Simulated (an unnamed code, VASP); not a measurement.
## Mg2Si: VASP beside the unnamed code

Wanted: the spread between two codes on one cell, functional and k mesh. The cell is taken from a series of runs on this material, whose earlier steps may have relaxed, scaled, displaced or heated it; both programs get it as it stands.

Method: plane waves, with VASP 6.6.1 beside it; PBE with D4, in the unnamed code.

### Step 1. Set-up

It takes space group Fm-3m (No. 225, cubic). Conventional cell: a = 6.350 Å, b = 6.350 Å, c = 6.350 Å, α = 90.00°, β = 90.00°, γ = 90.00°. Nearest to Mg lie 4 Si at 2.75 Å. Si has 8 Mg at 2.75 Å nearest. Farther neighbours are not listed.

### Step 2. The unnamed code: relaxation of cell and atoms, PBE with D4

The unnamed code runs on its default PAW (the set named soft_2) files.

The relaxed volume is the usual yardstick between codes: in a stiff, nearly cubic crystal its relative difference is about their pressure difference at one cell divided by the bulk modulus.

File input.yaml:

```yaml
crystal:
  lattice:
    - [0.0, 3.175, 3.175]
    - [3.175, 0.0, 3.175]
    - [3.175, 3.175, 0.0]
  atoms:
    - { symbol: Mg, position: [0.25, 0.25, 0.25] }
    - { symbol: Mg, position: [0.75, 0.75, 0.75] }
    - { symbol: Si, position: [0.0, 0.0, 0.0] }
kpoints:
  mp_grid: { grid: [9, 9, 9] }
scf:
  occupations: { method: fermi_dirac, width: 0.05 }
hamiltonian:
  xc: pbe
  pseudopotentials: { kind: paw }
  dispersion: d4
relax:
  f_tol: 0.01
  max_steps: 60
  cell: { stress_tol: 0.02 }
output:
  forces: true
  stress: true
```

On the command line:

```console
dft run input.yaml --threads 4 --pin off --max-ram 8192MiB --backend cpu --events-out ev --progress --plain --runs-dir out
```

Numbers of over 12 decimals in the logs are rounded to 6 here.

The log of the run:

```text
Engine: dft, aarch64-unknown-linux-gnu
Pseudopotentials: kind: paw
Pseudopotential: Mg, paw, valence charge 10, recommended cutoff 420 eV (normal), Mg.paw
Pseudopotential: Si, paw, valence charge 4, recommended cutoff 420 eV (normal), Si.paw
Functional definition: PBE
  parameter kappa = 0.804
  parameter beta = 0.066725
  exchange = pbe_x(kappa = kappa, mu = beta*pi^2/3)
  correlation = pbe_c(beta = beta)
Crystal: 3 atoms, lattice volume = 64.012 Å³
Basis set: ecut = 420 eV, 1243 PW (Γ), exchange–correlation on 64×64×64 points (8 copies of the dense FFT grid, shifted against one another)
Bands: 16, of which v1, the nominal top of the filled ones, is band 12 counted from 1 (11 counted from 0)
Symmetry: 48 space group operations
Space group: Fm-3m (ITA 225), of the structure as read, at distance tolerance 4.0e-5 Å
k-points: 35 of 729
Non-local potential: Mg, projectors of the file, l = 0: 3, l = 1: 2, l = 2: 1
Non-local potential: Si, projectors of the file, l = 0: 2, l = 1: 2, l = 2: 2
PAW form: soft (Blöchl's): semilocal exchange-correlation on the pseudo side does not see the compensation charge
PAW one-centre angular grid: Mg, 110 points (default); XC on 64 Gauss nodes
PAW one-centre angular grid: Si, 110 points (default); XC on 64 Gauss nodes
Initial density: superposition of atomic densities (neutral atoms: chi_scale 0, normalization atom), corrected by the library's trained network
Initial wavefunctions: pseudopotential atomic-orbital guess
Functional: x = pbe(κ = 0.804, μ = 0.219515), c = pbe(β = 0.066725)
SCF iter   1: F=—  HF=-4484.538130 eV  |F-HF|=—  |Δ(HF+E_count)|=         —  Δρ=4.39e-3  dr2=3.26e-2  ethr=1.77e-3  ⟨swp⟩=5.4  Hψ=2823  notcnv=0
preconditioner: auto → none  [insulator: Δε(μ)=0.205 eV  Ē_g=7.010 eV  σ=0.050 eV  W_gap=0.77  n_scr=14 (ndim 8)  ℏωp=13.1 eV  f_vac=0.012  D(μ)=0.09/eV (n_scr^D=0)  ε∞_Penn≈4.5]
SCF iter   2: F=—  HF=-4484.527723 eV  |F-HF|=—  |Δ(HF+E_count)|=   1.04e-2  Δρ=1.06e-3  dr2=7.66e-4  ethr=1.36e-4  ⟨swp⟩=2.0  Hψ=1079  notcnv=0
SCF iter   3: F=—  HF=-4484.527812 eV  |F-HF|=—  |Δ(HF+E_count)|=   8.94e-5  Δρ=4.85e-4  dr2=1.79e-4  ethr=3.19e-6  ⟨swp⟩=1.1  Hψ=565  notcnv=0
SCF iter   4: F=—  HF=-4484.527852 eV  |F-HF|=—  |Δ(HF+E_count)|=   3.96e-5  Δρ=2.07e-5  dr2=2.51e-7  ethr=7.44e-7  ⟨swp⟩=1.7  Hψ=583  notcnv=0
SCF iter   5: F=—  HF=-4484.527843 eV  |F-HF|=—  |Δ(HF+E_count)|=   8.14e-6  Δρ=4.60e-6  dr2=9.25e-9  ethr=1.05e-9  ⟨swp⟩=3.0  Hψ=1018  notcnv=0
SCF iter   6: F=-4484.527843 eV  HF=-4484.527843 eV  |F-HF|=5.00e-11  |Δ(HF+E_count)|=   9.94e-9  Δρ=5.07e-7  dr2=2.18e-10  ethr=3.86e-11  ⟨swp⟩=2.0  Hψ=1765  notcnv=0
SCF 1 converged in 6 iterations: F = -4484.527843 eV  dr2 = 2.18e-10
  greatest PAW one-centre occupation: 1.000 electrons in one spin orbital (limit 2), on the Mg atom at site 1 (counted from 0), in its partial waves of l = 0
relax step   1: F+E_penalty+E_count = -4484.52784346 eV  Δ(F+E_penalty+E_count) = +0.000e0 eV  max|allowed force component| = 3.701e-17 eV/Å  Δτ_max = 0.0000 Å  P = -1.294 GPa  Ω = 64.012 Å³  (6 SCF iters, dr2 threshold 1.00e-7 eV, accepted)
[...]
relax step   2: F+E_penalty+E_count = -4484.53367940 eV  Δ(F+E_penalty+E_count) = -5.836e-3 eV  max|allowed force component| = 1.850e-17 eV/Å  Δτ_max = 0.0000 Å  P = +0.367 GPa  Ω = 62.124 Å³  energy of the carried Pulay correction = +1.253e-4 eV  (4 SCF iters, dr2 threshold 3.00e-7 eV, accepted)
[...]
relax step   3: F+E_penalty+E_count = -4484.53409949 eV  Δ(F+E_penalty+E_count) = -4.201e-4 eV  max|allowed force component| = 3.816e-17 eV/Å  Δτ_max = 0.0000 Å  P = -0.013 GPa  Ω = 62.532 Å³  energy of the carried Pulay correction = +9.797e-5 eV  (4 SCF iters, dr2 threshold 3.00e-7 eV, accepted)
[...]
relax step   4: F+E_penalty+E_count = -4484.53400424 eV  Δ(F+E_penalty+E_count) = +9.525e-5 eV  max|allowed force component| = 9.252e-17 eV/Å  Δτ_max = 0.0000 Å  P = -0.014 GPa  Ω = 62.532 Å³  stress off target by 1.45e-2 GPa  SCF on the basis re-selected at this cell (its energy is not comparable with the rows above)  (4 SCF iters)
basis re-selected at this cell: Δ(F+E_penalty+E_count) = +9.525e-5 eV, ΔP = -0.001 GPa vs the last step (what re-selecting the basis moved, of the pressure what is left beyond the Pulay correction that the steps carried, after the strain that the cell walked since its last selection, with what the two solves' SCF thresholds leave and, on support functions, any second-order correction that the steps lacked; it is no measure of the basis error at this ecutwfc). The dense FFT grid was sized anew with the basis: this SCF ran on 30×30×30 points, the steps before it on 32×32×32, so part of this shift can come from that change (see relax.cell in the input reference). [rest of the remark cut]
SCF converged after 4 iterations
Free energy (F): -4484.534004 eV
Harris-Foulkes:  -4484.534004 eV  (|F-HF|=2.73e-12)
Internal energy: -4484.533400 eV  (E = F + TS)
E sigma→0 (E₀):  -4484.533702 eV
Entropy (-TS):   -0.000604 eV (-0.201 meV/atom)
Fermi energy:    6.214051 eV
--- Per-component energies (eV) ---
  E_band       = -698.518359
  E_kinetic    = 191.334035
  E_local      = -3381.516920  (includes V_loc(G=0)·N_el)
  E_nonlocal   = 217.045824
  E_hartree    = 1227.125067
  E_xc         = -113.089215
  E_vxc        = -121.493303  (∫ρ·V_xc dr)
  E_paw        = -1097.451234  (= ΣΔE_a)
  E_vpaw       = -58.138140  (= ΣTr[D̂ρ^β])
  E_aug_tail   = -0.000002  (compensation charges beyond the density's cutoff)
  E_ewald      = -1527.328891
  E_disp       = -0.652064  (pairwise vdW)
  E_smearing   = -0.000604  (= −TS)
  E_closure    = 0.000000  (closes the sum)
  Σ components = -4484.534004   (vs F -4484.534004, Δ=0.00e0)
--- Forces (eV/Å), atoms counted from 1 ---
  atom   1  Mg     0.00000000     0.00000000     0.00000000
  atom   2  Mg    -0.00000000    -0.00000000    -0.00000000
  atom   3  Si    -0.00000000     0.00000000    -0.00000000
  max |Σ_I F_I| component: 3.24e-17 eV/Å
--- Stress (GPa, compression-positive) ---
       -0.014495       0.000000       0.000000
        0.000000      -0.014495      -0.000000
        0.000000       0.000000      -0.014495
  P = ⅓ Tr σ = -0.0145 GPa (-0.145 kbar)
--- Relaxed structure (3 steps of the walk, 3 accepted, 1 SCFs on fresh bases) ---
  F+E_penalty+E_count = -4484.53400424 eV   max|allowed force component| = 9.252e-17 eV/Å   (the final SCF, on the basis selected at the relaxed cell)
  cell:  # Å, volume = 62.5315 Å³
    - [0, 3.150332, 3.150332]
    - [3.150332, 0, 3.150332]
    - [3.150332, 3.150332, 0]
  atoms:
    - { symbol: Mg, position: [0.250000, 0.250000, 0.250000] }
    - { symbol: Mg, position: [0.750000, 0.750000, 0.750000] }
    - { symbol: Si, position: [0, 0, 0] }
```

Run time: 2.5 s. Hardware: 4 threads of Arm Neoverse V2, shared host; peak memory 0.34 GiB.

In the SCF lines HF is the Harris–Foulkes energy and dr2 the Hartree energy of the density residual, in eV; the loop may stop once dr2 is under the threshold and the program's other checks hold. Hψ counts applications of the Hamiltonian.

### Step 3. VASP: relaxation of cell and atoms, PBE with D4

The same cell, functional, mesh and smearing now go to VASP, with its own data sets.

Lines of VASP's logs that name or quote its potential files are left out.

File INCAR:

```
SYSTEM = Mg2Si
  PREC = Accurate
  ENCUT = 600
  EDIFF = 1E-6
  ISMEAR = -1
  SIGMA = 0.05
  LREAL = .FALSE.
  LASPH = .TRUE.
  NELM = 80
  ALGO = Normal
  ISIF = 3
  LWAVE = .FALSE.
  LCHARG = .FALSE.
  GGA = PE
  IVDW = 13
  IBRION = 2
  NSW = 80
  EDIFFG = -0.01
```

File POSCAR:

```
Mg2Si
1.0
    0.0000000000      3.1750000000      3.1750000000
    3.1750000000      0.0000000000      3.1750000000
    3.1750000000      3.1750000000      0.0000000000
Mg Si
2 1
Direct
    0.2500000000      0.2500000000      0.2500000000
    0.7500000000      0.7500000000      0.7500000000
    0.0000000000      0.0000000000      0.0000000000
```

File KPOINTS:

```
Automatic mesh
0
G
  9 9 9
  0 0 0
```

PAW data sets: Mg and Si (PBE family, release 64).

On the command line:

```console
mpirun -np 1 vasp_std > vasp.out
```

The log of the run:

```text
[banner, memory and clock lines left out]
POSCAR found type information on POSCAR MgSi
 POSCAR found :  2 types and       3 ions
 LDA part: xc-table for (Slater+PW92), standard interpolation
 POSCAR, INCAR and KPOINTS ok, starting setup
 FFT: planning ... GRIDC
 FFT: planning ... GRID_SOFT
 FFT: planning ... GRID
 WAVECAR not read
 entering main loop
N       E                     dE             d eps       ncg     rms          rms(c)
DAV:   1     0.615056856953E+01    0.61506E+01   -0.30625E+03   560   0.823E+02
DAV:   2    -0.912251309610E+01   -0.15273E+02   -0.14478E+02   784   0.687E+01
DAV:   3    -0.946785687184E+01   -0.34534E+00   -0.34534E+00   696   0.115E+01
DAV:   4    -0.946986565710E+01   -0.20088E-02   -0.20088E-02   880   0.106E+00
DAV:   5    -0.946987826148E+01   -0.12604E-04   -0.12604E-04   752   0.382E-02    0.350E+00
DAV:   6    -0.898355829845E+01    0.48632E+00   -0.12290E+00   584   0.461E+00    0.197E+00
DAV:   7    -0.891638765834E+01    0.67171E-01   -0.39128E-01   696   0.281E+00    0.914E-01
DAV:   8    -0.891616795969E+01    0.21970E-03   -0.11020E-02   632   0.771E-01    0.230E-01
DAV:   9    -0.891615216765E+01    0.15792E-04   -0.16304E-04   856   0.904E-02    0.158E-01
DAV:  10    -0.891623030320E+01   -0.78136E-04   -0.19979E-04   664   0.816E-02    0.603E-02
DAV:  11    -0.891622575889E+01    0.45443E-05   -0.68840E-06   680   0.148E-02    0.350E-02
DAV:  12    -0.891622391204E+01    0.18469E-05   -0.12672E-05   624   0.168E-02    0.455E-03
DAV:  13    -0.891622399898E+01   -0.86943E-07   -0.31635E-07   384   0.399E-03
   1 F= -.95520974E+01 E0= -.95518289E+01  d E =-.955210E+01
       N       E                     dE             d eps       ncg     rms          rms(c)
DAV:   1    -0.890969271364E+01    0.65312E-02   -0.13159E-01   664   0.206E+00    0.307E-01
DAV:   2    -0.890572029823E+01    0.39724E-02   -0.10918E-02   592   0.506E-01    0.158E-01
DAV:   3    -0.890502040611E+01    0.69989E-03   -0.33821E-03   632   0.262E-01    0.353E-02
DAV:   4    -0.890499000297E+01    0.30403E-04   -0.75628E-05   664   0.661E-02    0.243E-02
DAV:   5    -0.890498289303E+01    0.71099E-05   -0.56680E-06   800   0.216E-02    0.877E-03
DAV:   6    -0.890498260526E+01    0.28777E-06   -0.76300E-08   320   0.202E-03
   2 F= -.95594610E+01 E0= -.95591462E+01  d E =-.736364E-02
       N       E                     dE             d eps       ncg     rms          rms(c)
DAV:   1    -0.890619069938E+01   -0.12078E-02   -0.47431E-04   672   0.124E-01    0.181E-02
DAV:   2    -0.890617587529E+01    0.14824E-04   -0.39800E-05   624   0.305E-02    0.917E-03
DAV:   3    -0.890617258123E+01    0.32941E-05   -0.12466E-05   648   0.159E-02    0.218E-03
DAV:   4    -0.890617206187E+01    0.51936E-06   -0.26332E-07   336   0.402E-03
   3 F= -.95594909E+01 E0= -.95591790E+01  d E =-.739359E-02
[... lines that VASP prints between these steps are left out, but for these:]
 reached required accuracy - stopping structural energy minimisation
```

Parts of OUTCAR (step 3):

```text
 ion  position               nearest neighbor table
   1  0.250  0.250  0.250-   3 2.75   3 2.75   3 2.75   3 2.75   2 3.17   2 3.17   2 3.17   2 3.17
                             2 3.17   2 3.17
   2  0.750  0.750  0.750-   3 2.75   3 2.75   3 2.75   3 2.75   1 3.17   1 3.17   1 3.17   1 3.17
                             1 3.17   1 3.17
   3  0.000  0.000  0.000-   2 2.75   2 2.75   2 2.75   1 2.75   1 2.75   1 2.75   2 2.75   1 2.75

----------------------------------------------------------------------------------------

  volume of cell :      64.0120

  direct lattice vectors                    reciprocal lattice vectors
     0.000000000  3.175000000  3.175000000    -0.157480315  0.157480315  0.157480315
     3.175000000  0.000000000  3.175000000     0.157480315 -0.157480315  0.157480315
     3.175000000  3.175000000  0.000000000     0.157480315  0.157480315 -0.157480315

 Following reciprocal coordinates:
            Coordinates               Weight
  0.000000  0.000000  0.000000      1.000000
  0.111111  0.000000  0.000000      8.000000
  0.222222  0.000000  0.000000      8.000000
  0.333333  0.000000  0.000000      8.000000
  0.444444  0.000000  0.000000      8.000000
  0.111111  0.111111  0.000000      6.000000
  0.222222  0.111111  0.000000     24.000000
  0.333333  0.111111  0.000000     24.000000
  0.444444  0.111111  0.000000     24.000000
 -0.444444  0.111111  0.000000     24.000000
 -0.333333  0.111111  0.000000     24.000000
 -0.222222  0.111111  0.000000     24.000000
 -0.111111  0.111111  0.000000     12.000000
  0.222222  0.222222  0.000000      6.000000
  0.333333  0.222222  0.000000     24.000000
  0.444444  0.222222  0.000000     24.000000
 -0.444444  0.222222  0.000000     24.000000
 -0.333333  0.222222  0.000000     24.000000
 -0.222222  0.222222  0.000000     12.000000
  0.333333  0.333333  0.000000      6.000000
  0.444444  0.333333  0.000000     24.000000
[...]
5       5.6037      0.00000
      6       6.8403      0.00000
      7       6.8403      0.00000
      8       8.4095      0.00000

 k-point     4 :       0.3333    0.0000    0.0000
  band No.  band energies     occupation
      1      -4.5355      2.00000
      2      -0.0418      2.00000
      3       3.1733      2.00000
      4       3.1733      2.00000
      5       5.3031      0.00000
      6       6.6001      0.00000
      7       6.6001      0.00000
      8       9.0478      0.00000

 k-point     5 :       0.4444    0.0000    0.0000
  band No.  band energies     occupation
      1      -4.0761      2.00000
      2      -0.9421      2.00000
      3       3.0631      2.00000
      4       3.0631      2.00000
      5       5.1436      0.00000
      6       6.3616      0.00000
      7       6.3616      0.00000
      8       8.8689      0.00000

 k-point     6 :       0.1111    0.1111    0.0000
  band No.  band energies     occupation
      1      -5.3147      2.00000
      2       2.9364      2.00000
      3       3.3333      1.99997
      4       3.3333      1.99997
      5       5.9512      0.00000
      6       6.5983      0.00000
      7       6.9999      0.00000
      8       6.9999      0.00000

 [... further k-points ...]

------------------------ aborting loop because EDIFF is reached ----------------------------------------

  DFT-D4 for vdW energy calculation

  Edisp (eV):   -0.65332

  FORCE on cell =-STRESS in cart. coord.  units (eV):
  Direction    XX          YY          ZZ          XY          YZ          ZX
  --------------------------------------------------------------------------------------
  augment    -5.73710    -5.73710    -5.73710    -0.00000    -0.00000    -0.00000
  -------------------------------------------------------------------------------------
  Total       0.00018     0.00018     0.00018     0.00000     0.00000     0.00000
  in kB       0.00450     0.00450     0.00450     0.00000     0.00000     0.00000
  external pressure =        0.00 kB  Pullay stress =        0.00 kB

 VOLUME and BASIS-vectors are now :
 -----------------------------------------------------------------------------
  energy-cutoff  :      600.00
  volume of cell :       62.38
      direct lattice vectors                 reciprocal lattice vectors
     0.000000000  3.147846889  3.147846889    -0.158838729  0.158838729  0.158838729
     3.147846889  0.000000000  3.147846889     0.158838729 -0.158838729  0.158838729
     3.147846889  3.147846889  0.000000000     0.158838729  0.158838729 -0.158838729

 POSITION                                       TOTAL-FORCE (eV/Angst)
 -----------------------------------------------------------------------------------
      1.57392      1.57392      1.57392         0.000000     -0.000000      0.000000
      4.72177      4.72177      4.72177        -0.000000     -0.000000     -0.000000
      0.00000      0.00000      0.00000        -0.000000      0.000000      0.000000
 -----------------------------------------------------------------------------------
    total drift:                               -0.000000      0.000000     -0.000000

  FREE ENERGIE OF THE ION-ELECTRON SYSTEM (eV)
  ---------------------------------------------------
  free  energy   TOTEN  =        -9.5594909476 eV

  energy  without entropy=       -9.5588670746  energy(sigma->0) =       -9.55917901

 reached required accuracy - stopping structural energy minimisation

[... 18 further parts left out ...]
```

CONTCAR:

```
Mg2Si
   1.00000000000000
     0.0000000000000000    3.1478468885125497    3.1478468885125497
     3.1478468885125497    0.0000000000000000    3.1478468885125497
     3.1478468885125497    3.1478468885125497    0.0000000000000000
  Mg              Si
     2     1
Direct
     0.2500000000000000    0.2500000000000000    0.2500000000000000
     0.7500000000000000    0.7500000000000000    0.7500000000000000
     0.0000000000000000    0.0000000000000000    0.0000000000000000
```

### Step 4. Side by side

Known differences besides the potentials themselves: the data sets hold 24 valence electrons in the unnamed code (on its default PAW (the set named soft_2) files) and 8 in VASP; the cutoff is 420 eV in the unnamed code and 600 eV in VASP; the unnamed code adds a Pulay correction to the stress that steers its cell, VASP none. Total energies have different zeros and are not compared.

Both answers:

```csv
quantity,unnamed code,VASP,difference
volume (Å³),62.53,62.38,+0.24 %
"edge a after relaxation, in the typed setting (Å)",4.455,4.452,+0.08 %
```

### Step 5. What came out

```
difference in volume (relaxation of cell and atoms, PBE with D4) : 0.24 %
```

What this shows: The difference in volume is 0.24 % (relaxation of cell and atoms, PBE with D4), within the 1.2 % picked in this series as the mark of a large difference, as far as the stopping tolerances let one tell. The data sets hold unlike numbers of valence electrons (24 in the unnamed code and 8 in VASP), so part of the differences may come from the potentials. Such differences can come from data sets, numerical settings and the points named under the comparisons, not from the functional's error against experiment.

[Lines on the potential files, build, host, timing and source positions are cut from VASP's logs without a mark.]

[Logs are printed without paths, hosts, clocks, repeated set-up lines and the standing remarks that a program may print on its own settings, such as how far it seeks lower states.]

[Hosts, paths, dates, database ids (printed as entryN), source tags and the programs' standing remarks are cut or masked in the printed files.]

[VASP runs that did not converge can be left out without a line of their own.]
